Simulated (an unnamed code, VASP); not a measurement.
# Cross-check of Na3Bi2 between VASP and the unnamed code, part 2 of 2

One calculation is typed for both programs; each brings its own data sets. How far apart do they land? The cell is taken from a series of runs on this material, whose earlier steps may have relaxed, scaled, displaced or heated it; both programs get it as it stands.

VASP 6.6.1 and the unnamed code.

So far: Starting point; the unnamed code: single point, LDA.

### Step 3. VASP: single point, LDA

Level of this step: LDA; plane waves and PAW (Na_pv, Bi_d) (VASP).

The same cell, functional (in two slightly different forms), mesh and smearing now go to VASP, with its own data sets.

Lines of VASP's logs that name or quote its potential files are left out.

File INCAR:

```
SYSTEM = Na3Bi2
PREC = Accurate
ENCUT = 400
EDIFF = 1E-06
NELM = 120
ISMEAR = -1
SIGMA = 0.05
LREAL = .FALSE.
ALGO = Normal
GGA = PW92
NBANDS = 126
LORBIT = 11
LWAVE = .FALSE.
LCHARG = .FALSE.
ISIF = 2
LASPH = .TRUE.
GGA_COMPAT = .FALSE.
KPAR = 4
```

File POSCAR:

```
Na3Bi2
1.0
    6.8104072400      0.0000000000      0.0000000000
    0.0000000000      6.8104072400      0.0000000000
    0.0000000000      0.0000000000     25.7342772400
Na Bi
12 8
Direct
    0.2500000000      0.2500000000      0.6729855986
    0.2500000000      0.7500000000      0.6729855986
    0.7500000000      0.2500000000      0.6729855986
    0.7500000000      0.7500000000      0.6729855986
    0.2500000000      0.2500000000      0.5000000000
    0.2500000000      0.7500000000      0.5000000000
    0.7500000000      0.2500000000      0.5000000000
    0.7500000000      0.7500000000      0.5000000000
    0.2500000000      0.2500000000      0.3270144014
    0.2500000000      0.7500000000      0.3270144014
    0.7500000000      0.2500000000      0.3270144014
    0.7500000000      0.7500000000      0.3270144014
    0.5000000000      0.5000000000      0.5905977750
    0.5000000000      0.0000000000      0.5905977750
    0.0000000000      0.5000000000      0.5905977750
    0.0000000000      0.0000000000      0.5905977750
    0.5000000000      0.5000000000      0.4094022250
    0.5000000000      0.0000000000      0.4094022250
    0.0000000000      0.5000000000      0.4094022250
    0.0000000000      0.0000000000      0.4094022250
```

File KPOINTS:

```
Automatic mesh
0
Gamma
6 6 1
0 0 0
```

PAW data sets: Na_pv and Bi_d (LDA family, release 64).

Command:

```console
mpirun -np 4 vasp_std
```

Numbers of over 12 decimals in the logs are rounded to 6 here.

What it wrote:

```text
[banner, memory and clock lines left out]
running    4 mpi-ranks, on    1 nodes
 distrk:  each k-point on    1 cores,    4 groups
 distr:  one band on    1 cores,    1 groups

 POSCAR found type information on POSCAR NaBi
 POSCAR found :  2 types and      20 ions
|                                                                             |
|               ----> ADVICE to this user running VASP <----                  |
|                                                                             |
|     You have a (more or less) 'large supercell' and for larger cells it     |
|     might be more efficient to use real-space projection operators.         |
|     Therefore, try LREAL= Auto in the INCAR file.                           |
|     Mind: For very accurate calculation, you might also keep the            |
|     reciprocal projection scheme (i.e. LREAL=.FALSE.).                      |
|                                                                             |

|                                                                             |
|               ----> ADVICE to this user running VASP <----                  |
|                                                                             |
|     You enforced a specific xc type in the INCAR file but a different       |
|     [... a line on the potential file left out ...]
|     I HOPE YOU KNOW WHAT YOU ARE DOING!                                     |
|                                                                             |

 LDA part: xc-table for (Slater(with rela. corr.)+PW92), standard interpolation
 POSCAR, INCAR and KPOINTS ok, starting setup
 FFT: planning ... GRIDC
 FFT: planning ... GRID_SOFT
 FFT: planning ... GRID
 WAVECAR not read
 entering main loop
       N       E                     dE             d eps       ncg     rms          rms(c)
DAV:   1     0.192300415238E+04    0.19230E+04   -0.94222E+04  3328   0.126E+03
DAV:   2     0.109350076780E+03   -0.18137E+04   -0.17785E+04  2860   0.392E+02
DAV:   3    -0.553362474595E+02   -0.16469E+03   -0.16301E+03  2930   0.154E+02
DAV:   4    -0.620401444594E+02   -0.67039E+01   -0.66887E+01  2856   0.305E+01
DAV:   5    -0.624109740639E+02   -0.37083E+00   -0.37081E+00  3256   0.568E+00    0.482E+00
DAV:   6    -0.585902838048E+02    0.38207E+01   -0.31821E+00  2964   0.507E+00    0.225E+00
DAV:   7    -0.580838656603E+02    0.50642E+00   -0.19723E+00  2786   0.280E+00    0.126E+00
DAV:   8    -0.582546609102E+02   -0.17080E+00   -0.21529E+00  2718   0.240E+00    0.115E+00
DAV:   9    -0.579574334369E+02    0.29723E+00   -0.41233E-01  2694   0.131E+00    0.382E-01
DAV:  10    -0.579290393096E+02    0.28394E-01   -0.53558E-02  3028   0.403E-01    0.151E-01
DAV:  11    -0.579271093847E+02    0.19299E-02   -0.63969E-03  3206   0.186E-01    0.971E-02
DAV:  12    -0.579257396031E+02    0.13698E-02   -0.63783E-03  2914   0.906E-02    0.555E-02
DAV:  13    -0.579268525579E+02   -0.11130E-02   -0.12768E-03  2790   0.833E-02    0.227E-02
DAV:  14    -0.579272838955E+02   -0.43134E-03   -0.21900E-04  2924   0.285E-02    0.205E-02
DAV:  15    -0.579277386644E+02   -0.45477E-03   -0.27747E-04  2360   0.294E-02    0.905E-03
DAV:  16    -0.579277807211E+02   -0.42057E-04   -0.20063E-05  2398   0.156E-02    0.517E-03
DAV:  17    -0.579278373186E+02   -0.56598E-04   -0.19512E-05  1746   0.434E-03    0.168E-03
DAV:  18    -0.579278507324E+02   -0.13414E-04   -0.98465E-06  1742   0.411E-03    0.144E-03
DAV:  19    -0.579278832754E+02   -0.32543E-04   -0.26130E-06  1728   0.347E-03    0.155E-03
DAV:  20    -0.579278992211E+02   -0.15946E-04   -0.11423E-06  1652   0.325E-03    0.610E-04
DAV:  21    -0.579279091016E+02   -0.98805E-05   -0.80334E-07  1640   0.116E-03    0.466E-04
DAV:  22    -0.579279103519E+02   -0.12502E-05   -0.88392E-08  1714   0.934E-04    0.294E-04
DAV:  23    -0.579279106239E+02   -0.27206E-06   -0.24406E-08  1606   0.364E-04
   1 F= -.57927911E+02 E0= -.57877905E+02  d E =-.100012E+00
```

Hardware: 4 MPI ranks of AMD EPYC 9R45 (Zen 5), shared host.

OUTCAR, selected parts (step 3):

```text
ion  position               nearest neighbor table
   1  0.250  0.250  0.673-  13 3.21  14 3.21  15 3.21  16 3.21
   2  0.250  0.750  0.673-  13 3.21  14 3.21  15 3.21  16 3.21
   3  0.750  0.250  0.673-  13 3.21  14 3.21  15 3.21  16 3.21
   4  0.750  0.750  0.673-  13 3.21  14 3.21  15 3.21  16 3.21
   5  0.250  0.250  0.500-  13 3.35  14 3.35  15 3.35  16 3.35  17 3.35  18 3.35  19 3.35  20 3.35

  LATTYP: Found a simple tetragonal cell.
 ALAT       =     6.8104072400
 C/A-ratio  =     3.7786693707

 Subroutine GETGRP returns: Found 16 space group operations
 (whereof 16 operations were pure point group operations)

The static configuration has the point symmetry D_4h.

 Found     10 irreducible k-points:

   k-points           NKPTS =     10   k-points in BZ     NKDIM =     10   number of bands    NBANDS=    126

   dimension x,y,z NGX =    48 NGY =   48 NGZ =  168
   dimension x,y,z NGXF=    96 NGYF=   96 NGZF=  336

   ENCUT  =  400.0 eV  29.40 Ry    5.42 a.u.  11.11 11.11 41.97*2*pi/ulx,y,z

   NELECT =     204.0000    total number of electrons

 k-points in reciprocal lattice and weights: Automatic mesh
   0.00000000  0.00000000  0.00000000       0.028
   0.16666667  0.00000000  0.00000000       0.111
   0.33333333  0.00000000  0.00000000       0.111
   0.50000000  0.00000000  0.00000000       0.056
   0.16666667  0.16666667  0.00000000       0.111
   0.33333333  0.16666667  0.00000000       0.222
   0.50000000  0.16666667  0.00000000       0.111
   0.33333333  0.33333333  0.00000000       0.111
   0.50000000  0.33333333  0.00000000       0.111
   0.50000000  0.50000000  0.00000000       0.028

 average (electrostatic) potential at core
       1 -48.9719       2 -48.9719       3 -48.9719       4 -48.9719       5 -48.4234
       6 -48.4234       7 -48.4234       8 -48.4234       9 -48.9719      10 -48.9719
      11 -48.9719      12 -48.9719      13-110.2277      14-110.2277      15-110.2277
      16-110.2277      17-110.2277      18-110.2277      19-110.2277      20-110.2277

 E-fermi :   0.4442

 k-point     1 :       0.0000    0.0000    0.0000
  band No.  band energies     occupation
    ...
     97      -0.7422      2.00000
     98      -0.7422      2.00000
     99      -0.4402      2.00000
    100       0.2057      1.98317
    101       0.2341      1.97051
    102       1.1511      0.00000
    103       1.6686      0.00000
    104       1.6686      0.00000
    105       2.1810      0.00000
    106       2.1810      0.00000
    ...

 k-point     2 :       0.1667    0.0000    0.0000
  band No.  band energies     occupation
    ...
     97      -0.9808      2.00000
     98      -0.6572      2.00000
     99      -0.3615      2.00000
    100       0.0238      1.99955
    101       0.2865      1.91812
    102       0.9386      0.00010
    103       1.6150      0.00000
    104       1.7562      0.00000
    105       1.9792      0.00000
    106       2.0149      0.00000
    ...

 k-point     3 :       0.3333    0.0000    0.0000
  band No.  band energies     occupation
    ...
     99      -0.4089      2.00000
    100      -0.2175      2.00000
    101       0.4031      1.38880
    102       0.4772      0.68094
    103       0.4897      0.57390
    104       0.6779      0.01850
    105       0.9876      0.00004
    106       1.4661      0.00000
    107       2.0158      0.00000
    108       2.0258      0.00000
    ...

  Total        3.4053073      3.4053073      0.1295760      0.0000000     -0.0000000      0.0000000
  in kB        4.5709741      4.5709741      0.1739309      0.0000000     -0.0000000      0.0000000
  external PRESSURE =       3.1052930 kB  Pullay stress =       0.0000000 kB

  energy-cutoff  :      400.00
  volume of cell :     1193.60
      direct lattice vectors                 reciprocal lattice vectors
     6.810407240  0.000000000  0.000000000     0.146834097  0.000000000  0.000000000
     0.000000000  6.810407240  0.000000000     0.000000000  0.146834097  0.000000000
     0.000000000  0.000000000 25.734277240     0.000000000  0.000000000  0.038858678

 POSITION                                       TOTAL-FORCE (eV/Angst)
 -----------------------------------------------------------------------------------
      1.70260      1.70260     17.31880         0.000000      0.000000      0.024407
      1.70260      5.10781     17.31880        -0.000000     -0.000000      0.024407
      5.10781      1.70260     17.31880        -0.000000      0.000000      0.024407
      5.10781      5.10781     17.31880         0.000000      0.000000      0.024407
      1.70260      1.70260     12.86714         0.000000      0.000000      0.000000
      1.70260      5.10781     12.86714        -0.000000     -0.000000      0.000000
      5.10781      1.70260     12.86714         0.000000      0.000000      0.000000
      5.10781      5.10781     12.86714        -0.000000     -0.000000      0.000000
      1.70260      1.70260      8.41548        -0.000000      0.000000     -0.024407
      1.70260      5.10781      8.41548        -0.000000      0.000000     -0.024407
      5.10781      1.70260      8.41548        -0.000000      0.000000     -0.024407
      5.10781      5.10781      8.41548         0.000000     -0.000000     -0.024407
      3.40520      3.40520     15.19861         0.000000     -0.000000      0.002329
      3.40520      0.00000     15.19861         0.000000     -0.000000      0.002329
      0.00000      3.40520     15.19861        -0.000000      0.000000      0.002329
      0.00000      0.00000     15.19861        -0.000000     -0.000000      0.002329
      3.40520      3.40520     10.53567        -0.000000      0.000000     -0.002329
      3.40520      0.00000     10.53567        -0.000000      0.000000     -0.002329
      0.00000      3.40520     10.53567        -0.000000      0.000000     -0.002329
      0.00000      0.00000     10.53567        -0.000000     -0.000000     -0.002329
 -----------------------------------------------------------------------------------
    total drift:                                0.000000      0.000000      0.000000

  FREE ENERGIE OF THE ION-ELECTRON SYSTEM (eV)
  ---------------------------------------------------
  free  energy   TOTEN  =       -57.9279106239 eV

  energy  without entropy=      -57.8278985431  energy(sigma->0) =      -57.87790458

 total charge
# of ion       s       p       d       tot
------------------------------------------
    1        0.090   5.981   0.000   6.071
    2        0.090   5.981   0.000   6.071
    3        0.090   5.981   0.000   6.071
    4        0.090   5.981   0.000   6.071
    5        0.076   5.985   0.000   6.061
    6        0.076   5.985   0.000   6.061
    7        0.076   5.985   0.000   6.061
    8        0.076   5.985   0.000   6.061
    9        0.090   5.981   0.000   6.071
   10        0.090   5.981   0.000   6.071
   11        0.090   5.981   0.000   6.071
   12        0.090   5.981   0.000   6.071
   13        1.514   1.471   9.895  12.880
   14        1.514   1.471   9.895  12.880
   15        1.514   1.471   9.895  12.880
   16        1.514   1.471   9.895  12.880
   17        1.514   1.471   9.895  12.880
   18        1.514   1.471   9.895  12.880
   19        1.514   1.471   9.895  12.880
   20        1.514   1.471   9.895  12.880
--------------------------------------------------
tot         13.137  83.554  79.158 175.849

[... 3 further parts left out ...]
```

### Step 4. Comparison

Known differences besides the potentials themselves: the data sets hold 228 valence electrons in the unnamed code (on its default PAW (the set named soft_2) files) and 204 in VASP; the cutoff is 420 eV in the unnamed code and 400 eV in VASP; VASP's log shows a relativistic correction to its local exchange, the unnamed code's none. Total energies have different zeros and are not compared.

The largest component of a force difference here is 9 meV/Å. Where the cell holds vacuum, a pressure given here is an average over it and none of the material.

### Step 5. What came out

```yaml
r_m_s_force_difference_single_point_lda: 3.6 meV/Å
```

**Reading.** The r.m.s. force difference is 3.6 meV/Å (single point, LDA), within the 12 meV/Å picked in this series as the mark of a large difference. The data sets hold unlike numbers of valence electrons (228 in the unnamed code and 204 in VASP), so part of the differences may come from the potentials. How closely two codes agree says nothing of how well the functional describes the real material.

[Lines on the potential files, build, host, timing and source positions are cut from VASP's logs without a mark.]

[Logs are printed without paths, hosts, clocks, repeated set-up lines and the standing remarks that a program may print on its own settings, such as how far it seeks lower states.]

[Hosts, paths, dates, database ids (printed as entryN), source tags and the programs' standing remarks are cut or masked in the printed files.]

[VASP runs that did not converge can be left out without a line of their own.]
